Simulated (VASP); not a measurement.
# Cu3Sb (Fm-3m) in VASP: a series of runs

Cu3Sb is run at these levels: r2SCAN; tasks: single point, relaxation of cell and atoms.

Everything below comes from runs of VASP 6.6.1. Logs are shortened: lines on timing, memory, paths and dates and some standing lists are left out, and cuts for length are marked.

**1. The cell of the first run**

It takes space group Fm-3m (No. 225, cubic). Conventional cell: a = 6.172 Å, b = 6.172 Å, c = 6.172 Å, α = 90.00°, β = 90.00°, γ = 90.00°. Cu (site symmetry m-3m) has 8 Cu at 2.67 Å and 6 Sb at 3.09 Å within 3.5 Å. Within 3.5 Å of Cu (site symmetry -43m) lie 10 Cu at 2.67 to 3.09 Å and 4 Sb at 2.67 Å. Within 3.5 Å of Sb (site symmetry m-3m) lie 14 Cu at 2.67 to 3.09 Å.

**2. Single point, r2SCAN**

POSCAR reads:

```
Cu3Sb
1.0
    0.0000000000      3.0860781440      3.0860781440
    3.0860781440      0.0000000000      3.0860781440
    3.0860781440      3.0860781440      0.0000000000
Cu Sb
3 1
Direct
    0.5000000000      0.5000000000      0.5000000000
    0.2500000000      0.2500000000      0.2500000000
    0.7500000000      0.7500000000      0.7500000000
    0.0000000000      0.0000000000      0.0000000000
```

INCAR.step1 reads:

```
ALGO = Normal
EDIFF = 1E-4
ENCUT = 520
GGA = PE
ISMEAR = 0
LASPH = True
LCHARG = False
LREAL = False
LWAVE = True
NBANDS = 27
NELM = 60
PREC = Accurate
SIGMA = 0.05
```

INCAR.step2 reads:

```
ALGO = Normal
EDIFF = 1E-6
ENCUT = 520
ISIF = 2
ISMEAR = 0
ISTART = 1
LASPH = True
LCHARG = False
LMIXTAU = True
LREAL = False
LWAVE = False
METAGGA = R2SCAN
NBANDS = 27
NELM = 60
PREC = Accurate
SIGMA = 0.05
```

KPOINTS reads:

```
k-points
0
Gamma
  7 7 7
```

Potentials or basis: VASP PAW PBE potentials, release 64 (Cu, Sb).

Command:

```sh
cat potpaw_PBE.64/Cu/POTCAR potpaw_PBE.64/Sb/POTCAR > POTCAR
cp INCAR.step1 INCAR
mpirun -np 1 vasp_std > vasp.out
cp INCAR.step2 INCAR
mpirun -np 1 vasp_std > vasp.out
```

OUTCAR:

```text
EDIFF = 1E-6
   ENCUT = 520
   ISIF = 2
   ISMEAR = 0
   ISTART = 1
   LASPH = True
   LREAL = False
   METAGGA = R2SCAN
   NELM = 60
   PREC = Accurate

 ion  position               nearest neighbor table
   1  0.500  0.500  0.500-   2 2.67   2 2.67   2 2.67   2 2.67   3 2.67   3 2.67   3 2.67   3 2.67
                             4 3.09   4 3.09   4 3.09   4 3.09   4 3.09   4 3.09
   2  0.250  0.250  0.250-   4 2.67   4 2.67   4 2.67   1 2.67   4 2.67   1 2.67   1 2.67   1 2.67

   3  0.750  0.750  0.750-   1 2.67   1 2.67   1 2.67   1 2.67   4 2.67   4 2.67   4 2.67   4 2.67

   4  0.000  0.000  0.000-   3 2.67   3 2.67   3 2.67   2 2.67   3 2.67   2 2.67   2 2.67   2 2.67
                             1 3.09   1 3.09   1 3.09   1 3.09   1 3.09   1 3.09

  LATTYP: Found a face centered cubic cell.
 ALAT       =     6.1721562880

  Lattice vectors:

 A1 = (   0.0000000000,   3.0860781440,   3.0860781440)
 A2 = (   3.0860781440,   0.0000000000,   3.0860781440)
 A3 = (   3.0860781440,   3.0860781440,   0.0000000000)

Analysis of symmetry for initial positions (statically):
=====================================================================
 Subroutine PRICEL returns:
 Original cell was already a primitive cell.

 Routine SETGRP: Setting up the symmetry group for a
 face centered cubic supercell.

 Subroutine GETGRP returns: Found 48 space group operations
 (whereof 48 operations were pure point group operations)
 out of a pool of 48 trial point group operations.

The static configuration has the point symmetry O_h .

Analysis of symmetry for dynamics (positions and initial velocities):
=====================================================================
 Subroutine PRICEL returns:
 Original cell was already a primitive cell.

 Routine SETGRP: Setting up the symmetry group for a
 face centered cubic supercell.

 Subroutine GETGRP returns: Found 48 space group operations
 (whereof 48 operations were pure point group operations)
 out of a pool of 48 trial point group operations.

The dynamic configuration has the point symmetry O_h .

 Subroutine INISYM returns: Found 48 space group operations
 (whereof 48 operations are pure point group operations),
 and found     1 'primitive' translations

----------------------------------------------------------------------------------------

                                     Primitive cell

  volume of cell :      58.7829

  direct lattice vectors                    reciprocal lattice vectors
     0.000000000  3.086078144  3.086078144    -0.162017932  0.162017932  0.162017932
     3.086078144  0.000000000  3.086078144     0.162017932 -0.162017932  0.162017932
     3.086078144  3.086078144  0.000000000     0.162017932  0.162017932 -0.162017932

  length of vectors
     4.364373566  4.364373566  4.364373566     0.280623291  0.280623291  0.280623291

  position of ions in fractional coordinates (direct lattice)
     0.500000000  0.500000000  0.500000000
     0.250000000  0.250000000  0.250000000
     0.750000000  0.750000000  0.750000000
     0.000000000  0.000000000  0.000000000

  ion indices of the primitive-cell ions
   primitive index   ion index
                 1           1
                 2           2
                 3           3
                 4           4

----------------------------------------------------------------------------------------

 KPOINTS: k-points

Automatic generation of k-mesh.
 Grid dimensions read from file:
 generate k-points for:    7    7    7

 Generating k-lattice:

  Cartesian coordinates                     Fractional coordinates (reciprocal lattice)
    -0.023145419  0.023145419  0.023145419     0.142857143  0.000000000  0.000000000
     0.023145419 -0.023145419  0.023145419     0.000000000  0.142857143  0.000000000
     0.023145419  0.023145419 -0.023145419     0.000000000  0.000000000  0.142857143

  Length of vectors
     0.040089042  0.040089042  0.040089042

  Shift w.r.t. Gamma in fractional coordinates (k-lattice)
     0.000000000  0.000000000  0.000000000

 Subroutine IBZKPT returns following result:
 ===========================================

 Found     20 irreducible k-points:

 Following reciprocal coordinates:
            Coordinates               Weight
  0.000000  0.000000  0.000000      1.000000
  0.142857  0.000000  0.000000      8.000000
  0.285714  0.000000  0.000000      8.000000
  0.428571  0.000000  0.000000      8.000000
  0.142857  0.142857  0.000000      6.000000
  0.285714  0.142857  0.000000     24.000000
[... 12 lines left out ...]
 -0.428571  0.428571  0.142857     24.000000
 -0.285714  0.428571  0.142857     24.000000
   k-points           NKPTS =     20   k-points in BZ     NKDIM =     20   number of bands    NBANDS=     27
   number of dos      NEDOS =    301   number of ions     NIONS =      4
   total plane-waves  NPLWV =  32768
   dimension x,y,z NGX =    32 NGY =   32 NGZ =   32
   dimension x,y,z NGXF=    64 NGYF=   64 NGZF=   64
   ions per type =               3   1
   NGX,Y,Z   is equivalent  to a cutoff of  12.19, 12.19, 12.19 a.u.
   NGXF,Y,Z  is equivalent  to a cutoff of  24.38, 24.38, 24.38 a.u.
 SYSTEM =  unknown system
   PREC   = accura    normal or accurate (medium, high low for compatibility)
   ISTART =      1    job   : 0-new  1-cont  2-samecut
   ICHARG =      0    charge: 1-file 2-atom 10-const
   ISPIN  =      1    spin polarized calculation?
   LNONCOLLINEAR =      F non collinear calculations
   LSORBIT =      F    spin-orbit coupling
   LASPH  =      T    aspherical Exc in radial PAW
   ENCUT  =  520.0 eV  38.22 Ry    6.18 a.u.   8.11  8.11  8.11*2*pi/ulx,y,z
   NELM   =     60;   NELMIN=  2; NELMDL=  0     # of ELM steps
   EDIFF  = 0.1E-05   stopping-criterion for ELM
   LREAL  =      F    real-space projection
   EDIFFG = 0.1E-04   stopping-criterion for IOM
   NSW    =      0    number of steps for IOM
   IBRION =     -1    ionic relax: 0-MD 1-quasi-New 2-CG
   NFREE  =      0    steps in history (QN), initial steepest desc. (CG)
   ISIF   =      2    stress and relaxation
   ISYM   =      2    0-nonsym 1-usesym 2-fastsym
   POTIM  = 0.5000    time-step for ionic-motion
   TEBEG  =    0.0;   TEEND  =   0.0 temperature during run
   PSTRESS=    0.0 pullay stress
   NELECT =      38.0000    total number of electrons
   NUPDOWN=      -1.0000    fix difference up-down
   EMIN   =  10.00;   EMAX   =-10.00  energy-range for DOS
   EFERMI =   0.00;   METHOD = LEGACY
   ISMEAR =     0;   SIGMA  =   0.05  broadening in eV -4-tet -1-fermi 0-gaus
   EFERMI_NEDOS =   21; number of points for ismear=-14 and -15
   IALGO  =     38    algorithm
   IMIX   =      4    mixing-type and parameters
     AMIX     =   0.40;   BMIX     =  1.00
     AMIX_MAG =   1.60;   BMIX_MAG =  1.00
  volume/ion in A,a.u.               =      14.70        99.17
  Fermi-wavevector in a.u.,A,eV,Ry     =   1.415530  2.674964 27.262340  2.003725
  Thomas-Fermi vector in A             =   2.536959
   LORBIT       =      0    0 simple, 1 ext, 2 COOP (PROOUT), +10 PAW based schemes
   METAGGA = R2SCAN    functional components
   LHFCALC =     F    Hartree Fock is set to
   AEXX    =    0.0000 exact exchange contribution
   IVDW    =     0    specifies the selected vdW correction
   LEPSILON=     F    determine dielectric tensor
   LRPA    =     F    only Hartree local field effects (RPA)
 non-spin polarized calculation
 Gauss-broadening in eV      SIGMA  =   0.05
  energy-cutoff  :      520.00
  volume of cell :       58.78
 maximum number of plane-waves:      1600
   NGX = 17   NGY = 17   NGZ = 17

 number of electron      37.9999968 magnetization

 Free energy of the ion-electron system (eV)
  ---------------------------------------------------
  ext. energy  EPLUGINS =         0.00000000
  ---------------------------------------------------
  free energy    TOTEN  =       -57.34802043 eV

  energy without entropy =      -57.34470029  energy(sigma->0) =      -57.34636036

 E-fermi :   9.4334     XC(G=0): -12.8325

 val. band max:        9.4099887017   @ k =   0.2857   0.0000   0.0000
 cond. band min:       9.4506374161   @ k =   0.4286   0.2857   0.0000
 fundamental gap:      0.0406487144
 Fermi energy:         9.4334305198

 k-point     1 :       0.0000    0.0000    0.0000
  band No.  band energies     occupation
      1      -3.9731      2.00000
      2       3.9640      2.00000
      3       3.9641      2.00000
      4       3.9641      2.00000
      5       4.5739      2.00000
      6       4.5739      2.00000
[... 19 lines left out ...]
     26      14.2767      0.00000
     27      14.2767      0.00000

 k-point     2 :       0.1429    0.0000    0.0000
  band No.  band energies     occupation
      1      -3.7531      2.00000
      2       3.5829      2.00000
      3       3.9521      2.00000
      4       3.9522      2.00000
      5       4.6713      2.00000
      6       4.6714      2.00000
[... 19 lines left out ...]
     26      14.1338      0.00000
     27      15.6962      0.00000

 k-point     3 :       0.2857    0.0000    0.0000
  band No.  band energies     occupation
      1      -3.1437      2.00000
      2       2.4668      2.00000
      3       3.9488      2.00000
      4       3.9490      2.00000
      5       4.8798      2.00000
      6       4.8799      2.00000
[... 19 lines left out ...]
     26      15.2571      0.00000
     27      19.1566      0.00000

 k-point     4 :       0.4286    0.0000    0.0000
  band No.  band energies     occupation
      1      -2.4175      2.00000
      2       1.2528      2.00000
      3       3.9623      2.00000
      4       3.9624      2.00000
      5       4.9899      2.00000
      6       5.0538      2.00000
[... 19 lines left out ...]
     26      17.3529      0.00000
     27      19.9388      0.00000
[... 396 lines left out ...]
      4       3.9884      2.00000
      5       4.6145      2.00000
      6       5.0682      2.00000
[... 19 lines left out ...]
     26      17.8691      0.00000
     27      20.2678      0.00000

 k-point    19 :      -0.4286    0.4286    0.1429
  band No.  band energies     occupation
      1      -1.8569      2.00000
      2       1.8720      2.00000
      3       3.3491      2.00000
      4       3.7727      2.00000
      5       4.5749      2.00000
      6       5.0321      2.00000
[... 19 lines left out ...]
     26      19.8219      0.00000
     27      20.2408      0.00000

 k-point    20 :      -0.2857    0.4286    0.1429
  band No.  band energies     occupation
      1      -1.7425      2.00000
      2       2.2895      2.00000
      3       2.4209      2.00000
      4       3.7485      2.00000
      5       4.5424      2.00000
      6       5.0654      2.00000
[... 19 lines left out ...]
     26      19.3197      0.00000
     27      20.7150      0.00000

------------------------ aborting loop because EDIFF is reached ----------------------------------------

  FORCE on cell =-STRESS in cart. coord.  units (eV):
  Direction    XX          YY          ZZ          XY          YZ          ZX
  --------------------------------------------------------------------------------------
  -------------------------------------------------------------------------------------
  Total        0.0497088      0.0497088      0.0497088      0.0000000      0.0000000     -0.0000000
  in kB        1.3548570      1.3548570      1.3548570      0.0000000      0.0000000     -0.0000000
  external PRESSURE =       1.3548570 kB  Pullay stress =       0.0000000 kB

 VOLUME and BASIS-vectors are now :
 -----------------------------------------------------------------------------
  energy-cutoff  :      520.00
  volume of cell :       58.78
      direct lattice vectors                 reciprocal lattice vectors
     0.000000000  3.086078144  3.086078144    -0.162017932  0.162017932  0.162017932
     3.086078144  0.000000000  3.086078144     0.162017932 -0.162017932  0.162017932
     3.086078144  3.086078144  0.000000000     0.162017932  0.162017932 -0.162017932

 POSITION                                       TOTAL-FORCE (eV/Angst)
 -----------------------------------------------------------------------------------
      3.08608      3.08608      3.08608         0.000000     -0.000000      0.000000
      1.54304      1.54304      1.54304        -0.000000      0.000000     -0.000000
      4.62912      4.62912      4.62912        -0.000000      0.000000     -0.000000
      0.00000      0.00000      0.00000         0.000000     -0.000000      0.000000
 -----------------------------------------------------------------------------------
    total drift:                               -0.000000     -0.000000      0.000000

  FREE ENERGIE OF THE ION-ELECTRON SYSTEM (eV)
  ---------------------------------------------------
  free  energy   TOTEN  =       -57.3480204282 eV

  energy  without entropy=      -57.3447002850  energy(sigma->0) =      -57.34636036
```

Wall time 90 s (1 thread of Intel Xeon Platinum 8259CL at 2.50GHz (Skylake/Cascade Lake), shared host); peak memory 0.2 GiB.

Results:

* Free energy: -57.3480 eV
* Pressure: 0.1 GPa
* Band gap on the k mesh: zero (bands 19 and 20 overlap by 1.01 eV)

Caveat: the PAW data sets were made with another functional, which shifts forces and pressure a little; spin-orbit coupling is left out, which moves the levels of the heavy elements.

**3. Relaxation of cell and atoms, r2SCAN**

This run uses another cell than the first one, of 15.08 Å³/atom.

POSCAR reads:

```
Cu3Sb
1.0
    0.0000000000      3.1129520000      3.1129520000
    3.1129520000      0.0000000000      3.1129520000
    3.1129520000      3.1129520000      0.0000000000
Cu Sb
3 1
Direct
    0.5000000000      0.5000000000      0.5000000000
    0.2500000000      0.2500000000      0.2500000000
    0.7500000000      0.7500000000      0.7500000000
    0.0000000000      0.0000000000      0.0000000000
```

INCAR.step1 reads:

```
SYSTEM = Cu3Sb
PREC = Accurate
ENCUT = 600
ISMEAR = 0
SIGMA = 0.05
LREAL = .False.
LASPH = .True.
NELM = 60
GGA = PE
ALGO = Normal
EDIFF = 1E-4
LWAVE = .True.
LCHARG = .False.
```

INCAR.step2 reads:

```
SYSTEM = Cu3Sb
PREC = Accurate
ENCUT = 600
EDIFF = 1E-6
ISMEAR = 0
SIGMA = 0.05
LREAL = .False.
LASPH = .True.
NELM = 60
ALGO = Normal
ISIF = 3
LWAVE = .False.
LCHARG = .False.
METAGGA = R2SCAN
LMIXTAU = .True.
IBRION = 2
NSW = 80
EDIFFG = -0.01
ISTART = 1
```

KPOINTS reads:

```
regular mesh
0
Gamma
  7 7 7
  0 0 0
```

Potentials or basis: VASP PAW PBE potentials, release 64 (Cu, Sb).

Command:

```sh
cat potpaw_PBE.64/Cu/POTCAR potpaw_PBE.64/Sb/POTCAR > POTCAR
cp INCAR.step1 INCAR
mpirun -np 1 vasp_std > vasp.out
cp INCAR.step2 INCAR
mpirun -np 1 vasp_std > vasp.out
```

Run time: 9.1 min. Hardware: 1 thread of Intel Xeon Platinum 8259CL at 2.50GHz (Skylake/Cascade Lake), shared host; peak memory 0.24 GiB.

Results (log left out):

```
Free energy                           : -57.3504 eV
Relaxed volume                        : 14.71 Å³/atom
Relaxed cell                          : a = 4.366 Å, b = 4.366 Å, c = 4.366 Å, α = 60.00°, β = 60.00°, γ = 60.00°
Space group after relaxing (to 0.1 Å) : Fm-3m (No. 225)
Energy gained by relaxing             : 2.9 meV/atom
Ionic steps                           : 6
Pressure after relaxing               : 0.1 GPa
Band gap on the k mesh                : zero (bands 19 and 20 overlap by 1.01 eV)
```

Step by step:
| step | energy change (eV) | largest force (eV/Å) | pressure (GPa) | volume (Å³) |
| --- | --- | --- | --- | --- |
| 1 | 0.0000 | 0.0000 | -2.45 | 60.33 |
| 2 | -0.0095 | 0.0000 | 0.96 | 58.34 |
| 3 | -0.0114 | 0.0000 | -0.37 | 58.88 |
| 4 | -0.0113 | 0.0000 | 0.40 | 58.73 |
| 5 | -0.0114 | 0.0000 | 0.12 | 58.81 |
| 6 | -0.0114 | 0.0000 | 0.07 | 58.84 |

Final structure:
```cif
data_structure
_symmetry_space_group_name_H-M 'P 1'
_symmetry_Int_Tables_number 1
_cell_length_a 4.3658
_cell_length_b 4.3658
_cell_length_c 4.3658
_cell_angle_alpha 60.000
_cell_angle_beta 60.000
_cell_angle_gamma 60.000
_cell_volume 58.84
loop_
_atom_site_label
_atom_site_type_symbol
_atom_site_fract_x
_atom_site_fract_y
_atom_site_fract_z
_atom_site_occupancy
Cu1 Cu 0.50000 0.50000 0.50000 1
Cu2 Cu 0.25000 0.25000 0.25000 1
Cu3 Cu 0.75000 0.75000 0.75000 1
Sb1 Sb 0.00000 0.00000 0.00000 1
```

Levels at points of the mesh, in eV from the Fermi level:
| k point | band 16 | band 17 | band 18 | band 19 | band 20 | band 21 | band 22 | band 23 |
| --- | --- | --- | --- | --- | --- | --- | --- | --- |
| (0.00, 0.00, 0.00) | -3.00 | -0.54 | 0.51 | 0.51 | 0.51 | 2.65 | 2.65 | 2.65 |

Caveat: the PAW data sets were made with another functional, which shifts forces and pressure a little; spin-orbit coupling is left out, which moves the levels of the heavy elements.

The gap in the log of VASP goes by the Fermi energy; the results here count the filled bands.